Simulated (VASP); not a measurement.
# Ta2O5 (P1) in VASP: notebook

Runs on Ta2O5. Level: r2SCAN. Tasks: single point.

Everything below comes from runs of VASP 6.6.1. Logs are shortened: lines on timing, memory, paths and dates and some standing lists are left out, and cuts for length are marked.

### Step 1. The cell of the first run

The typed cell holds 7 atoms: a = 3.958 Å, b = 3.958 Å, c = 5.768 Å, α = 111.11°, β = 111.11°, γ = 80.79°.

### Step 2. Single point, r2SCAN (atom 5 (O) moved +0.083 Å towards its neighbour atom 1 (Ta) at 2.141 Å)

The input, POSCAR:

```
Ta2O5
1.0
    3.0140615553     -2.5646497160      0.0080547645
    3.0140615553      2.5646497160      0.0080547645
   -2.7406136253      0.0000000000      5.0749196123
Ta O
2 5
Direct
    0.2283136835      0.1530344410      0.2937755656
    0.8469655590      0.7716863165      0.7062244344
    0.6330858335      0.2167974832      0.6478207565
    0.2364297572      0.1138242488      0.9596519125
    0.2749384738      0.7009921447      0.4919765949
    0.8861757512      0.7635702428      0.0403480875
    0.7832025168      0.3669141665      0.3521792435
```

The input, INCAR.step1:

```
ALGO = Normal ; EDIFF = 1E-4
ENCUT = 520 ; GGA = PE
ISMEAR = 0 ; LASPH = True
LCHARG = False ; LREAL = False
LWAVE = True ; NBANDS = 35
NELM = 60 ; PREC = Accurate
SIGMA = 0.05
```

The input, INCAR.step2:

```
ALGO = Normal ; EDIFF = 1E-6
ENCUT = 520 ; ISIF = 2
ISMEAR = 0 ; ISTART = 1
LASPH = True ; LCHARG = False
LMIXTAU = True ; LREAL = False
LWAVE = False ; METAGGA = R2SCAN
NBANDS = 35 ; NELM = 60
PREC = Accurate ; SIGMA = 0.05
```

The input, KPOINTS:

```
k-points
0
Gamma
  6 6 6
```

Potentials or basis: VASP PAW PBE potentials, release 64 (Ta_pv, O).

Run with:

```sh
$ cat potpaw_PBE.64/Ta_pv/POTCAR potpaw_PBE.64/O/POTCAR > POTCAR
$ cp INCAR.step1 INCAR
$ mpirun -np 1 vasp_std > vasp.out
$ cp INCAR.step2 INCAR
$ mpirun -np 1 vasp_std > vasp.out
```

OUTCAR:

```text
EDIFF = 1E-6
   ENCUT = 520
   ISIF = 2
   ISMEAR = 0
   ISTART = 1
   LASPH = True
   LREAL = False
   METAGGA = R2SCAN
   NELM = 60
   PREC = Accurate

 ion  position               nearest neighbor table
   1  0.228  0.153  0.294-   4 1.89   7 1.92   6 1.99   3 2.05   5 2.06   7 2.35   5 2.40   2 3.07
                             2 3.34   2 3.34   2 3.34
   2  0.847  0.772  0.706-   6 1.89   3 1.92   4 1.99   7 2.05   5 2.16   3 2.35   5 2.36   1 3.07
                             1 3.34   1 3.34   1 3.34
   3  0.633  0.217  0.648-   2 1.92   1 2.05   2 2.35
   4  0.236  0.114  0.960-   1 1.89   2 1.99
   5  0.275  0.701  0.492-   1 2.06   2 2.16   2 2.36   1 2.40
   6  0.886  0.764  0.040-   2 1.89   1 1.99
   7  0.783  0.367  0.352-   1 1.92   2 2.05   1 2.35

  LATTYP: Found a base centered monoclinic cell.
 ALAT       =     6.0281446361
 B/A-ratio  =     0.8508918982
 C/A-ratio  =     0.9567867228
 COS(beta)  =    -0.4728168814

  Lattice vectors:

 A1 = (   3.0140615553,  -2.5646497160,   0.0080547645)
 A2 = (   3.0140615553,   2.5646497160,   0.0080547645)
 A3 = (  -2.7406136253,   0.0000000000,   5.0749196123)

Analysis of symmetry for initial positions (statically):
=====================================================================
 Subroutine PRICEL returns:
 Original cell was already a primitive cell.

 Routine SETGRP: Setting up the symmetry group for a
 base centered monoclinic supercell.

 Subroutine GETGRP returns: Found  1 space group operations
 (whereof  1 operations were pure point group operations)
 out of a pool of  4 trial point group operations.

The static configuration has the point symmetry C_1 .

Analysis of symmetry for dynamics (positions and initial velocities):
=====================================================================
 Subroutine PRICEL returns:
 Original cell was already a primitive cell.

 Routine SETGRP: Setting up the symmetry group for a
 base centered monoclinic supercell.

 Subroutine GETGRP returns: Found  1 space group operations
 (whereof  1 operations were pure point group operations)
 out of a pool of  4 trial point group operations.

The dynamic configuration has the point symmetry C_1 .

 Subroutine INISYM returns: Found  1 space group operations
 (whereof  1 operations are pure point group operations),
 and found     1 'primitive' translations

----------------------------------------------------------------------------------------

                                     Primitive cell

  volume of cell :      78.5716

  direct lattice vectors                    reciprocal lattice vectors
     3.014061555 -2.564649716  0.008054765     0.165650051 -0.194958398  0.089456154
     3.014061555  2.564649716  0.008054765     0.165650051  0.194958398  0.089456154
    -2.740613625  0.000000000  5.074919612    -0.000525830  0.000000000  0.196763492

  length of vectors
     3.957532072  3.957532072  5.767648751     0.271018671  0.271018671  0.196764194

  position of ions in fractional coordinates (direct lattice)
     0.228313683  0.153034441  0.293775566
     0.846965559  0.771686317  0.706224434
     0.633085833  0.216797483  0.647820757
     0.236429757  0.113824249  0.959651913
     0.274938474  0.700992145  0.491976595
     0.886175751  0.763570243  0.040348087
     0.783202517  0.366914167  0.352179243

  ion indices of the primitive-cell ions
   primitive index   ion index
                 1           1
                 2           2
                 3           3
                 4           4
                 5           5
                 6           6
                 7           7

----------------------------------------------------------------------------------------

 KPOINTS: k-points

Automatic generation of k-mesh.
 Grid dimensions read from file:
 generate k-points for:    6    6    6

 Generating k-lattice:

  Cartesian coordinates                     Fractional coordinates (reciprocal lattice)
     0.027608342 -0.032493066  0.014909359     0.166666667  0.000000000 -0.000000000
     0.027608342  0.032493066  0.014909359     0.000000000  0.166666667 -0.000000000
    -0.000087638  0.000000000  0.032793915     0.000000000  0.000000000  0.166666667

  Length of vectors
     0.045169778  0.045169778  0.032794032

  Shift w.r.t. Gamma in fractional coordinates (k-lattice)
     0.000000000  0.000000000  0.000000000

 Subroutine IBZKPT returns following result:
 ===========================================

 Found    112 irreducible k-points:

 Following reciprocal coordinates:
            Coordinates               Weight
  0.000000  0.000000  0.000000      1.000000
  0.166667  0.000000  0.000000      2.000000
 -0.000000 -0.166667  0.000000      2.000000
  0.333333  0.000000  0.000000      2.000000
 -0.000000 -0.333333 -0.000000      2.000000
  0.500000  0.000000  0.000000      1.000000
[... 16 lines left out ...]
 -0.000000 -0.166667 -0.166667      2.000000
  0.333333  0.000000  0.166667      2.000000
 [... further k-points ...]
   k-points           NKPTS =    112   k-points in BZ     NKDIM =    112   number of bands    NBANDS=     35
   number of dos      NEDOS =    301   number of ions     NIONS =      7
   total plane-waves  NPLWV =  43200
   dimension x,y,z NGX =    30 NGY =   30 NGZ =   48
   dimension x,y,z NGXF=    60 NGYF=   60 NGZF=   96
   ions per type =               2   5
   NGX,Y,Z   is equivalent  to a cutoff of  12.60, 12.60, 13.84 a.u.
   NGXF,Y,Z  is equivalent  to a cutoff of  25.20, 25.20, 27.67 a.u.
 SYSTEM =  unknown system
   PREC   = accura    normal or accurate (medium, high low for compatibility)
   ISTART =      1    job   : 0-new  1-cont  2-samecut
   ICHARG =      0    charge: 1-file 2-atom 10-const
   ISPIN  =      1    spin polarized calculation?
   LNONCOLLINEAR =      F non collinear calculations
   LSORBIT =      F    spin-orbit coupling
   LASPH  =      T    aspherical Exc in radial PAW
   ENCUT  =  520.0 eV  38.22 Ry    6.18 a.u.   7.36  7.36 10.72*2*pi/ulx,y,z
   NELM   =     60;   NELMIN=  2; NELMDL=  0     # of ELM steps
   EDIFF  = 0.1E-05   stopping-criterion for ELM
   LREAL  =      F    real-space projection
   EDIFFG = 0.1E-04   stopping-criterion for IOM
   NSW    =      0    number of steps for IOM
   IBRION =     -1    ionic relax: 0-MD 1-quasi-New 2-CG
   NFREE  =      0    steps in history (QN), initial steepest desc. (CG)
   ISIF   =      2    stress and relaxation
   ISYM   =      2    0-nonsym 1-usesym 2-fastsym
   POTIM  = 0.5000    time-step for ionic-motion
   TEBEG  =    0.0;   TEEND  =   0.0 temperature during run
   PSTRESS=    0.0 pullay stress
   NELECT =      52.0000    total number of electrons
   NUPDOWN=      -1.0000    fix difference up-down
   EMIN   =  10.00;   EMAX   =-10.00  energy-range for DOS
   EFERMI =   0.00;   METHOD = LEGACY
   ISMEAR =     0;   SIGMA  =   0.05  broadening in eV -4-tet -1-fermi 0-gaus
   EFERMI_NEDOS =   21; number of points for ismear=-14 and -15
   IALGO  =     38    algorithm
   IMIX   =      4    mixing-type and parameters
     AMIX     =   0.40;   BMIX     =  1.00
     AMIX_MAG =   1.60;   BMIX_MAG =  1.00
  volume/ion in A,a.u.               =      11.22        75.75
  Fermi-wavevector in a.u.,A,eV,Ry     =   1.426661  2.695998 27.692768  2.035361
  Thomas-Fermi vector in A             =   2.546914
   LORBIT       =      0    0 simple, 1 ext, 2 COOP (PROOUT), +10 PAW based schemes
   METAGGA = R2SCAN    functional components
   LHFCALC =     F    Hartree Fock is set to
   AEXX    =    0.0000 exact exchange contribution
   IVDW    =     0    specifies the selected vdW correction
   LEPSILON=     F    determine dielectric tensor
   LRPA    =     F    only Hartree local field effects (RPA)
 non-spin polarized calculation
 Gauss-broadening in eV      SIGMA  =   0.05
  energy-cutoff  :      520.00
  volume of cell :       78.57
 maximum number of plane-waves:      2136
 NGX is ok and might be reduce to    30
   NGX = 15   NGY = 15   NGZ = 21

 number of electron      51.9999984 magnetization

 Free energy of the ion-electron system (eV)
  ---------------------------------------------------
  ext. energy  EPLUGINS =         0.00000000
  ---------------------------------------------------
  free energy    TOTEN  =      -145.64711654 eV

  energy without entropy =     -145.64711654  energy(sigma->0) =     -145.64711654

 E-fermi :   3.0316     XC(G=0): -12.1043

 val. band max:        2.7964395612   @ k =   0.0000   0.0000   0.0000
 cond. band min:       5.6561448865   @ k =   0.0000   0.5000   0.0000
 fundamental gap:      2.8597053253
 Fermi energy:         3.0316085927

 k-point     1 :       0.0000    0.0000    0.0000
  band No.  band energies     occupation
      1     -33.2904      2.00000
      2     -33.1301      2.00000
      3     -32.9704      2.00000
      4     -32.9626      2.00000
      5     -32.8878      2.00000
      6     -32.7151      2.00000
[... 27 lines left out ...]
     34       9.6876      0.00000
     35      10.7495      0.00000

 k-point     2 :       0.1667    0.0000    0.0000
  band No.  band energies     occupation
      1     -33.2746      2.00000
      2     -33.1343      2.00000
      3     -32.9800      2.00000
      4     -32.9711      2.00000
      5     -32.8850      2.00000
      6     -32.7363      2.00000
[... 27 lines left out ...]
     34       9.7718      0.00000
     35      10.6538      0.00000

 k-point     3 :      -0.0000   -0.1667    0.0000
  band No.  band energies     occupation
      1     -33.2760      2.00000
      2     -33.1321      2.00000
      3     -32.9854      2.00000
      4     -32.9685      2.00000
      5     -32.8851      2.00000
      6     -32.7354      2.00000
[... 27 lines left out ...]
     34       9.8481      0.00000
     35      10.6053      0.00000
[... 723 lines left out ...]
 k-point    23 :      -0.0000   -0.1667   -0.1667
  band No.  band energies     occupation
      1     -33.2284      2.00000
      2     -33.1280      2.00000
      3     -32.9974      2.00000
      4     -32.9754      2.00000
      5     -32.8664      2.00000
      6     -32.7922      2.00000
[... 27 lines left out ...]
     34       9.9635      0.00000
     35      10.5323      0.00000

 k-point    24 :       0.3333    0.0000    0.1667
  band No.  band energies     occupation
      1     -33.2153      2.00000
      2     -33.1272      2.00000
      3     -33.0109      2.00000
      4     -32.9988      2.00000
      5     -32.8594      2.00000
      6     -32.8221      2.00000
[... 27 lines left out ...]
     34      10.0704      0.00000
     35      10.6463      0.00000

 [... further k-points ...]
[... 5 lines left out ...]
  --------------------------------------------------------------------------------------
  -------------------------------------------------------------------------------------
  Total        1.3612924      1.8346205      1.3805000      0.0995494     -0.3648762      0.0722349
  in kB       27.7585237     37.4102980     28.1501900      2.0299415     -7.4402996      1.4729637
  external PRESSURE =      31.1063372 kB  Pullay stress =       0.0000000 kB

 VOLUME and BASIS-vectors are now :
 -----------------------------------------------------------------------------
  energy-cutoff  :      520.00
  volume of cell :       78.57
      direct lattice vectors                 reciprocal lattice vectors
     3.014061555 -2.564649716  0.008054765     0.165650051 -0.194958398  0.089456154
     3.014061555  2.564649716  0.008054765     0.165650051  0.194958398  0.089456154
    -2.740613625  0.000000000  5.074919612    -0.000525830  0.000000000  0.196763492

 POSITION                                       TOTAL-FORCE (eV/Angst)
 -----------------------------------------------------------------------------------
      0.34428     -0.19306      1.49396        -0.065942     -0.511042     -0.127597
      2.94323     -0.19306      3.59707        -0.071245     -0.199107     -0.120721
      0.78617     -1.06763      3.29448        -0.511393     -0.260467      0.002594
     -1.57435     -0.31444      4.87298         0.225757     -0.066505     -0.328477
      1.59320      1.09268      2.50460         1.038207      0.863817      0.782995
      4.86186     -0.31444      0.21805        -0.246386      0.070119     -0.075810
      2.50134     -1.06763      1.79655        -0.368999      0.103185     -0.132984
 -----------------------------------------------------------------------------------
    total drift:                                0.000239     -0.002897      0.000222

  FREE ENERGIE OF THE ION-ELECTRON SYSTEM (eV)
  ---------------------------------------------------
  free  energy   TOTEN  =      -145.6471165369 eV

  energy  without entropy=     -145.6471165369  energy(sigma->0) =     -145.64711654
```

Wall time 24 min (1 thread of Oxide Virtual Turin-like, shared host); peak memory 0.34 GiB.

Results:

```
Free energy            : -145.6471 eV
Pressure               : 3.1 GPa
Largest force          : 1.561 eV/Å
Band gap on the k mesh : 2.86 eV, indirect (least direct gap 3.39 eV)
```

Forces in eV/Å, atoms in the order of the input:
```
Ta  -0.066 -0.511 -0.128
Ta  -0.071 -0.199 -0.121
O   -0.511 -0.260  0.003
O    0.226 -0.067 -0.328
O    1.038  0.864  0.783
O   -0.246  0.070 -0.076
O   -0.369  0.103 -0.133
```

Levels at points of the mesh, in eV from the valence-band top:
```
           k point  band 23  band 24  band 25  band 26  band 27  band 28  band 29  band 30
(0.00, 0.00, 0.00)    -1.70    -1.39    -1.00     0.00     3.97     4.27     4.70     4.98
(0.50, 0.00, 0.00)    -1.59    -0.94    -0.69    -0.58     2.89     4.24     4.57     5.26
(0.00, 0.50, 0.00)    -1.51    -0.87    -0.71    -0.60     2.86     4.17     4.69     5.14
(0.50, 0.50, 0.00)    -1.39    -1.02    -0.29    -0.24     3.44     3.48     4.35     5.31
(0.00, 0.00, 0.50)    -1.80    -1.04    -0.93    -0.71     4.49     4.58     4.65     5.15
(0.50, 0.00, 0.50)    -1.66    -1.29    -1.05    -0.49     3.76     4.19     4.68     5.32
(0.00, 0.50, 0.50)    -1.55    -1.19    -0.96    -0.50     3.64     4.27     4.66     5.11
(0.50, 0.50, 0.50)    -1.76    -0.95    -0.56    -0.08     3.36     3.83     4.03     4.78
```

Caveat: the cell differs from its parent crystal (atom 5 (O) moved +0.083 Å towards its neighbour atom 1 (Ta) at 2.141 Å); the PAW data sets were made with another functional, which shifts forces and pressure a little; spin-orbit coupling is left out, which moves the levels of the heavy elements.

### Step 3. Single point, r2SCAN (atom 5 (O) moved +0.050 Å towards its neighbour atom 1 (Ta) at 2.141 Å)

Edit POSCAR of step 2 so:

```diff
@@ -12,3 +12,3 @@
     0.2364297572      0.1138242488      0.9596519125
-    0.2749384738      0.7009921447      0.4919765949
+    0.2756929906      0.7098596015      0.4951840306
     0.8861757512      0.7635702428      0.0403480875
```

The input, INCAR.step1:

```
SYSTEM = Ta2O5
PREC = Accurate
ENCUT = 520
ISMEAR = 0
SIGMA = 0.05
LREAL = .FALSE.
LASPH = .TRUE.
NELM = 100
NBANDS = 35
GGA = PE
ALGO = Normal
EDIFF = 1E-4
LWAVE = .TRUE.
LCHARG = .FALSE.
```

The input, INCAR.step2:

```
SYSTEM = Ta2O5
PREC = Accurate
ENCUT = 520
EDIFF = 1E-6
ISMEAR = 0
SIGMA = 0.05
LREAL = .FALSE.
LASPH = .TRUE.
NELM = 100
ALGO = Normal
ISIF = 2
LWAVE = .FALSE.
LCHARG = .FALSE.
METAGGA = R2SCAN
LMIXTAU = .TRUE.
NBANDS = 35
ISTART = 1
```

The input, KPOINTS:

```
regular mesh
0
G
  6 6 6
  0 0 0
```

Potentials or basis: VASP PAW PBE potentials, release 64 (Ta_pv, O).

Run with:

```sh
$ cat potpaw_PBE.64/Ta_pv/POTCAR potpaw_PBE.64/O/POTCAR > POTCAR
$ cp INCAR.step1 INCAR
$ mpirun -np 1 vasp_std > vasp.out
$ cp INCAR.step2 INCAR
$ mpirun -np 1 vasp_std > vasp.out
```

It took 27 min on 1 thread of Oxide Virtual Turin-like, shared host; peak memory 0.34 GiB.

Results (log left out):

| Item | Value |
| --- | --- |
| Free energy | -145.6880 eV |
| Pressure | 2.6 GPa |
| Largest force | 0.914 eV/Å |
| Band gap on the k mesh | 2.86 eV, indirect (least direct gap 3.39 eV) |

Forces on the atoms (eV/Å):
```
Ta  -0.020 -0.321 -0.014
Ta  -0.047 -0.156 -0.125
O   -0.290 -0.117  0.013
O    0.212 -0.045 -0.238
O    0.606  0.510  0.455
O   -0.220  0.035  0.003
O   -0.241  0.095 -0.093
```

Stress tensor (GPa, compression positive):
```
 2.22  0.09  0.10
 0.09  2.73 -0.47
 0.10 -0.47  2.75
```

Levels at points of the mesh, in eV from the valence-band top:
```csv
k point,band 22,band 23,band 24,band 25,band 26,band 27,band 28,band 29,band 30,band 31
"(0.00, 0.00, 0.00)",-2.00,-1.71,-1.43,-1.01,0.00,3.97,4.27,4.67,4.96,5.52
"(0.50, 0.00, 0.00)",-2.05,-1.58,-0.94,-0.71,-0.59,2.88,4.24,4.58,5.21,6.00
"(0.00, 0.50, 0.00)",-2.05,-1.54,-0.90,-0.73,-0.61,2.86,4.20,4.65,5.15,5.92
"(0.50, 0.50, 0.00)",-1.97,-1.40,-1.03,-0.30,-0.23,3.40,3.47,4.36,5.29,5.64
"(0.00, 0.00, 0.50)",-1.95,-1.82,-1.06,-0.92,-0.72,4.48,4.56,4.63,5.15,5.64
"(0.50, 0.00, 0.50)",-1.73,-1.66,-1.29,-1.06,-0.51,3.74,4.19,4.66,5.27,5.67
"(0.00, 0.50, 0.50)",-1.83,-1.58,-1.23,-1.00,-0.51,3.66,4.23,4.66,5.13,5.60
"(0.50, 0.50, 0.50)",-1.83,-1.78,-0.96,-0.56,-0.09,3.35,3.80,4.02,4.79,5.67
```

Caveat: the cell differs from its parent crystal (atom 5 (O) moved +0.050 Å towards its neighbour atom 1 (Ta) at 2.141 Å); the PAW data sets were made with another functional, which shifts forces and pressure a little; spin-orbit coupling is left out, which moves the levels of the heavy elements. A k mesh can miss the band edges.
